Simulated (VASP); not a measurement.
# Tl3C in VASP: further runs, part 2 of 2

VASP 6.6.1.

## Step 5: Single point, PBEsol

Contents of INCAR:

```
  ALGO = Normal
  DIPOL = 0.5 0.5 0.507
  EDIFF = 1E-7
  ENCUT = 520
  GGA = PS
  IDIPOL = 3
  ISIF = 2
  ISMEAR = 0
  LASPH = T
  LCHARG = F
  LDIPOL = T
  LREAL = F
  LWAVE = F
  NBANDS = 30
  NELM = 60
  PREC = Accurate
  SIGMA = 0.1
```

Contents of KPOINTS:

```
k-points
0
Gamma
  9 9 1
```

Contents of POSCAR:

```
Tl3C
1.0
    3.3348130646      0.0000000000      0.0000000000
   -1.1116043549      3.1440919093      0.0000000000
    0.0000000000      0.0000000000     24.4457269306
Tl C
3 1
Direct
    0.5000000000      0.5000000000      0.3477090301
    0.0000000000      0.0000000000      0.4590930553
    0.5000000000      0.5000000000      0.5704770805
    1.0000000000      1.0000000000      0.6514074073
```

Potentials or basis: VASP PAW PBE potentials, release 64 (Tl_d, C).

On the command line:

```sh
cat potpaw_PBE.64/Tl_d/POTCAR potpaw_PBE.64/C/POTCAR > POTCAR
mpirun -np 1 vasp_std > vasp.out
```

OUTCAR:

```text
EDIFF = 1E-7
   ENCUT = 520
   GGA = PS
   ISIF = 2
   ISMEAR = 0
   LASPH = T
   LREAL = F
   NELM = 60
   PREC = Accurate

 ion  position               nearest neighbor table
   1  0.500  0.500  0.348-   2 3.33   2 3.33   2 3.85   2 3.85
   2  0.000  0.000  0.459-   3 3.33   3 3.33   1 3.33   1 3.33   3 3.85   3 3.85   1 3.85   1 3.85

   3  0.500  0.500  0.570-   4 2.76   4 2.76   2 3.33   2 3.33   2 3.85   2 3.85
   4  0.000  0.000  0.651-   3 2.76   3 2.76

  LATTYP: Found a base centered orthorhombic cell.
 ALAT       =     3.8507104411
 B/A-ratio  =     1.4142135624
 C/A-ratio  =     6.3483679972

  Lattice vectors:

 A1 = (   3.3348130646,   0.0000000000,   0.0000000000)
 A2 = (  -1.1116043549,   3.1440919093,   0.0000000000)
 A3 = (   0.0000000000,   0.0000000000,  24.4457269306)

Analysis of symmetry for initial positions (statically):
=====================================================================
 Subroutine PRICEL returns:
 Original cell was already a primitive cell.

 Routine SETGRP: Setting up the symmetry group for a
 base centered orthorhombic supercell.

 Subroutine GETGRP returns: Found  4 space group operations
 (whereof  4 operations were pure point group operations)
 out of a pool of  8 trial point group operations.

The static configuration has the point symmetry C_2v.

Analysis of symmetry for dynamics (positions and initial velocities):
=====================================================================
 Subroutine PRICEL returns:
 Original cell was already a primitive cell.

 Routine SETGRP: Setting up the symmetry group for a
 base centered orthorhombic supercell.

 Subroutine GETGRP returns: Found  4 space group operations
 (whereof  4 operations were pure point group operations)
 out of a pool of  8 trial point group operations.

The dynamic configuration has the point symmetry C_2v.

[... 124 lines left out ...]
  Thomas-Fermi vector in A             =   2.026163
   LORBIT       =      0    0 simple, 1 ext, 2 COOP (PROOUT), +10 PAW based schemes
   GGA     = PS    functional components
   LHFCALC =     F    Hartree Fock is set to
   AEXX    =    0.0000 exact exchange contribution
   IVDW    =     0    specifies the selected vdW correction
   LEPSILON=     F    determine dielectric tensor
   LRPA    =     F    only Hartree local field effects (RPA)
 non-spin polarized calculation
 Gauss-broadening in eV      SIGMA  =   0.10
  energy-cutoff  :      520.00
  volume of cell :      256.31
 maximum number of plane-waves:      6931
 NGX is ok and might be reduce to    28
   NGX = 13   NGY = 13   NGZ = 91

 number of electron      43.0000001 magnetization

 dipolmoment           0.000000      0.000000      0.160814 electrons x Angstroem

 Free energy of the ion-electron system (eV)
  ---------------------------------------------------
  ext. energy  EPLUGINS =         0.00000000
  ---------------------------------------------------
  free energy    TOTEN  =       -10.70281220 eV

  energy without entropy =      -10.68656834  energy(sigma->0) =      -10.69469027

 E-fermi :  -0.8961     XC(G=0):  -4.5716

 val. band max:       -0.9238202506   @ k =   0.4444   0.0000   0.0000
 cond. band min:      -0.8922734440   @ k =  -0.3333   0.2222   0.0000
 fundamental gap:      0.0315468066
 Fermi energy:        -0.8960788261

 k-point     1 :       0.0000    0.0000    0.0000
  band No.  band energies     occupation
      1     -12.7116      2.00000
      2     -12.6878      2.00000
      3     -12.5853      2.00000
      4     -12.5429      2.00000
      5     -12.4254      2.00000
      6     -12.2106      2.00000
[... 781 lines left out ...]
     29       3.4647      0.00000
     30       5.0121      0.00000

 [... further k-points ...]

------------------------ aborting loop because EDIFF is reached ----------------------------------------

 vacuum level on the upper side and lower side of the slab       (xc-potential included)         1.350        -1.367

  FORCE on cell =-STRESS in cart. coord.  units (eV):
  Direction    XX          YY          ZZ          XY          YZ          ZX
  --------------------------------------------------------------------------------------
  -------------------------------------------------------------------------------------
  Total       -2.4974082     -2.8538903     -3.3777626     -0.5041418      0.0000000      0.0000000
  in kB      -15.6109895    -17.8393147    -21.1139760     -3.1513277      0.0000000      0.0000000
  external PRESSURE =     -18.1880934 kB  Pullay stress =       0.0000000 kB

 VOLUME and BASIS-vectors are now :
 -----------------------------------------------------------------------------
  energy-cutoff  :      520.00
  volume of cell :      256.31
      direct lattice vectors                 reciprocal lattice vectors
     3.334813065  0.000000000  0.000000000     0.299866883  0.106018953  0.000000000
    -1.111604355  3.144091909  0.000000000     0.000000000  0.318056860  0.000000000
     0.000000000  0.000000000 24.445726931     0.000000000  0.000000000  0.040906945

 POSITION                                       TOTAL-FORCE (eV/Angst)
 -----------------------------------------------------------------------------------
      1.11160      1.57205      8.50000         0.000000      0.000000      0.046292
      0.00000      0.00000     11.22286         0.000000      0.000000      0.030370
      1.11160      1.57205     13.94573        -0.000000      0.000000      1.439979
      0.00000      0.00000     15.92413         0.000000      0.000000     -1.516640
 -----------------------------------------------------------------------------------
    total drift:                                0.000000      0.000000     -0.000205

  FREE ENERGIE OF THE ION-ELECTRON SYSTEM (eV)
  ---------------------------------------------------
  free  energy   TOTEN  =       -10.7028122027 eV

  energy  without entropy=      -10.6865683423  energy(sigma->0) =      -10.69469027

 vacuum level on the upper side and lower side of the slab         5.388         2.612
```

OSZICAR:

```text
N       E                     dE             d eps       ncg     rms          rms(c)
DAV:   1     0.231948712533E+03    0.23195E+03   -0.19672E+04  1604   0.115E+03
DAV:   2    -0.635498319498E+00   -0.23258E+03   -0.22672E+03  1756   0.257E+02
DAV:   3    -0.110868785981E+02   -0.10451E+02   -0.99739E+01  1852   0.433E+01
[... 22 lines left out ...]
DAV:  26    -0.107028109405E+02   -0.16162E-05   -0.69138E-08  1176   0.105E-03    0.198E-04
DAV:  27    -0.107028115275E+02   -0.58703E-06   -0.12817E-08  1154   0.606E-04    0.196E-04
DAV:  28    -0.107028120290E+02   -0.50145E-06   -0.16504E-08  1108   0.427E-04    0.998E-05
DAV:  29    -0.107028121636E+02   -0.13460E-06   -0.59453E-09  1168   0.188E-04    0.998E-05
DAV:  30    -0.107028122027E+02   -0.39081E-07   -0.16180E-09  1068   0.112E-04
   1 F= -.10702812E+02 E0= -.10694690E+02  d E =-.162439E-01
```

stdout:

```text
POSCAR found type information on POSCAR TlC
 POSCAR found :  2 types and       4 ions
 scaLAPACK will be used
 -----------------------------------------------------------------------------
|                                                                             |
|                                                                             |
|     You enforced a specific xc type in the INCAR file but a different       |
|     I HOPE YOU KNOW WHAT YOU ARE DOING!                                     |
|                                                                             |
 -----------------------------------------------------------------------------

 LDA part: xc-table for (Slater+PW92), standard interpolation
 POSCAR, INCAR and KPOINTS ok, starting setup
 FFT: planning ... GRIDC
 FFT: planning ... GRID_SOFT
 FFT: planning ... GRID
 WAVECAR not read
 entering main loop
```

Wall time 3.4 min (1 thread of Intel Xeon 6975P-C (Granite Rapids), shared host); peak memory 0.47 GiB.

Results:

```
Free energy            : -10.7028 eV
Largest force          : 1.517 eV/Å
Band gap on the k mesh : zero (an odd number of electrons rules out a gap without spin polarisation)
```

Forces in eV/Å, atoms in the order of the input:
```
Tl   0.000  0.000  0.046
Tl   0.000  0.000  0.030
Tl   0.000  0.000  1.440
C    0.000  0.000 -1.517
```

Caveat: the PAW data sets were made with another functional, which shifts forces and pressure a little; spin-orbit coupling is left out, which moves the levels of the heavy elements.

## Step 6: Single point, PBEsol

Contents of INCAR:

```
SYSTEM = Tl3C
PREC = Accurate
ENCUT = 520
EDIFF = 1E-6
ISMEAR = 0
SIGMA = 0.1
LREAL = .False.
LASPH = .True.
NELM = 80
ALGO = Normal
ISIF = 2
LWAVE = .False.
LCHARG = .True.
LDIPOL = .True.
IDIPOL = 3
DIPOL = 0.5 0.5 0.515
GGA = PS
LELF = .True.
LVHAR = .True.
LVACPOTAV = .True.
NBANDS = 30
```

Contents of KPOINTS:

```
regular mesh
0
Gamma
  9 9 1
  0 0 0
```

POSCAR: that of step 5 with these lines changed.

```diff
@@ -11,2 +11,2 @@
     0.5000000000      0.5000000000      0.5704770805
-    1.0000000000      1.0000000000      0.6514074073
+    1.0000000000      1.0000000000      0.6841329631
```

Potentials or basis: VASP PAW PBE potentials, release 64 (Tl_d, C).

On the command line:

```sh
cat potpaw_PBE.64/Tl_d/POTCAR potpaw_PBE.64/C/POTCAR > POTCAR
mpirun -np 1 vasp_std > vasp.out
```

Run time: 2.6 min. Hardware: 1 thread of Intel Xeon 6975P-C (Granite Rapids), shared host; peak memory 0.48 GiB.

Results (log left out):

```yaml
Free_energy: -9.6629 eV
Largest_force: 1.035 eV/Å
Band_gap_on_the_k_mesh: zero (an odd number of electrons rules out a gap without spin polarisation)
```

Forces in eV/Å, atoms in the order of the input:
```
Tl   0.000  0.000  0.047
Tl   0.000  0.000 -0.079
Tl   0.000  0.000  1.035
C    0.000  0.000 -1.003
```

Levels at points of the mesh, in eV from the Fermi level:
```csv
k point,band 18,band 19,band 20,band 21,band 22,band 23,band 24,band 25
"(0.00, 0.00, 0.00)",-8.03,-6.10,-1.76,-0.11,1.23,1.62,2.08,3.69
```

Caveat: the PAW data sets were made with another functional, which shifts forces and pressure a little; spin-orbit coupling is left out, which moves the levels of the heavy elements.

## Step 7: Single point, PBEsol

Contents of INCAR:

```
ALGO     = Normal         # electronic algorithm
DIPOL    = 0.5 0.5 0.503
EDIFF    = 1E-6           # SCF threshold, eV
ENCUT    = 520            # plane-wave cutoff, eV
GGA      = PS             # functional
IDIPOL   = 3            
ISIF     = 2              # what is computed and relaxed
ISMEAR   = 0              # smearing method
LASPH    = True           # aspherical terms in the spheres
LCHARG   = False          # write CHGCAR
LDIPOL   = True         
LREAL    = False          # projectors in reciprocal space
LWAVE    = False          # write WAVECAR
NBANDS   = 30             # bands
NELM     = 80             # most SCF steps
PREC     = Accurate       # precision mode
SIGMA    = 0.1            # smearing width, eV
```

Contents of KPOINTS:

```
k-points
0
Gamma
  9 9 1
```

Contents of POSCAR:

```
Tl3C
1.0
    3.3348130718      0.0000000000      0.0000000000
   -1.1116043573      3.1440919161      0.0000000000
    0.0000000000      0.0000000000     24.4457269424
Tl C
3 1
Direct
    0.5000000000      0.5000000000      0.3477090299
    0.0000000000      0.0000000000      0.4559668961
    0.5000000000      0.5000000000      0.5598586582
    0.5000000000      0.5000000000      0.6486248898
```

On the command line:

```sh
cat potpaw_PBE.64/Tl_d/POTCAR potpaw_PBE.64/C/POTCAR > POTCAR
mpirun -np 1 vasp_std > vasp.out
```

It took 11 min on 1 thread of AMD EPYC 7R13, shared host; peak memory 0.49 GiB.

The run converged. Its results:

```yaml
Free_energy: -10.4455 eV
Largest_force: 0.018 eV/Å
Band_gap_on_the_k_mesh: zero (an odd number of electrons rules out a gap without spin polarisation)
```

Forces in eV/Å, atoms in the order of the input:
```
Tl   0.000  0.000 -0.009
Tl   0.000  0.000  0.018
Tl   0.000  0.000  0.003
C    0.000  0.000 -0.011
```

Levels at points of the mesh, in eV from the Fermi level:
```
           k point  band 18  band 19  band 20  band 21  band 22  band 23  band 24  band 25
(0.00, 0.00, 0.00)    -7.84    -5.47    -1.86     0.55     1.10     1.44     3.02     4.07
```

Caveat: the PAW data sets were made with another functional, which shifts forces and pressure a little; spin-orbit coupling is left out, which moves the levels of the heavy elements.

## Step 8: Summary

```tsv
cell	gap on the mesh (eV)	largest force (eV/Å)
as given, atomic positions A	none	0.27
as given, atomic positions B	none	0.08
as given, atomic positions C	none	0.71
as given, atomic positions D	none	1.52
as given, atomic positions E	none	1.03
as given, atomic positions F	none	0.02
```

Alike in all rows: task single point; level PBEsol; potentials or basis VASP PAW PBE potentials, release 64 (Tl_d, C); no spin polarisation; k mesh 9 × 9 × 1; cutoff (eV) 520; smearing gaussian 0.1 eV.

Caveats: the PAW data sets were made with another functional, which shifts forces and pressure a little; spin-orbit coupling is left out, which moves the levels of the heavy elements.

Absolute energies hang on the potentials; compare differences alone.

The gap in the log of VASP goes by the Fermi energy; the results here count the filled bands.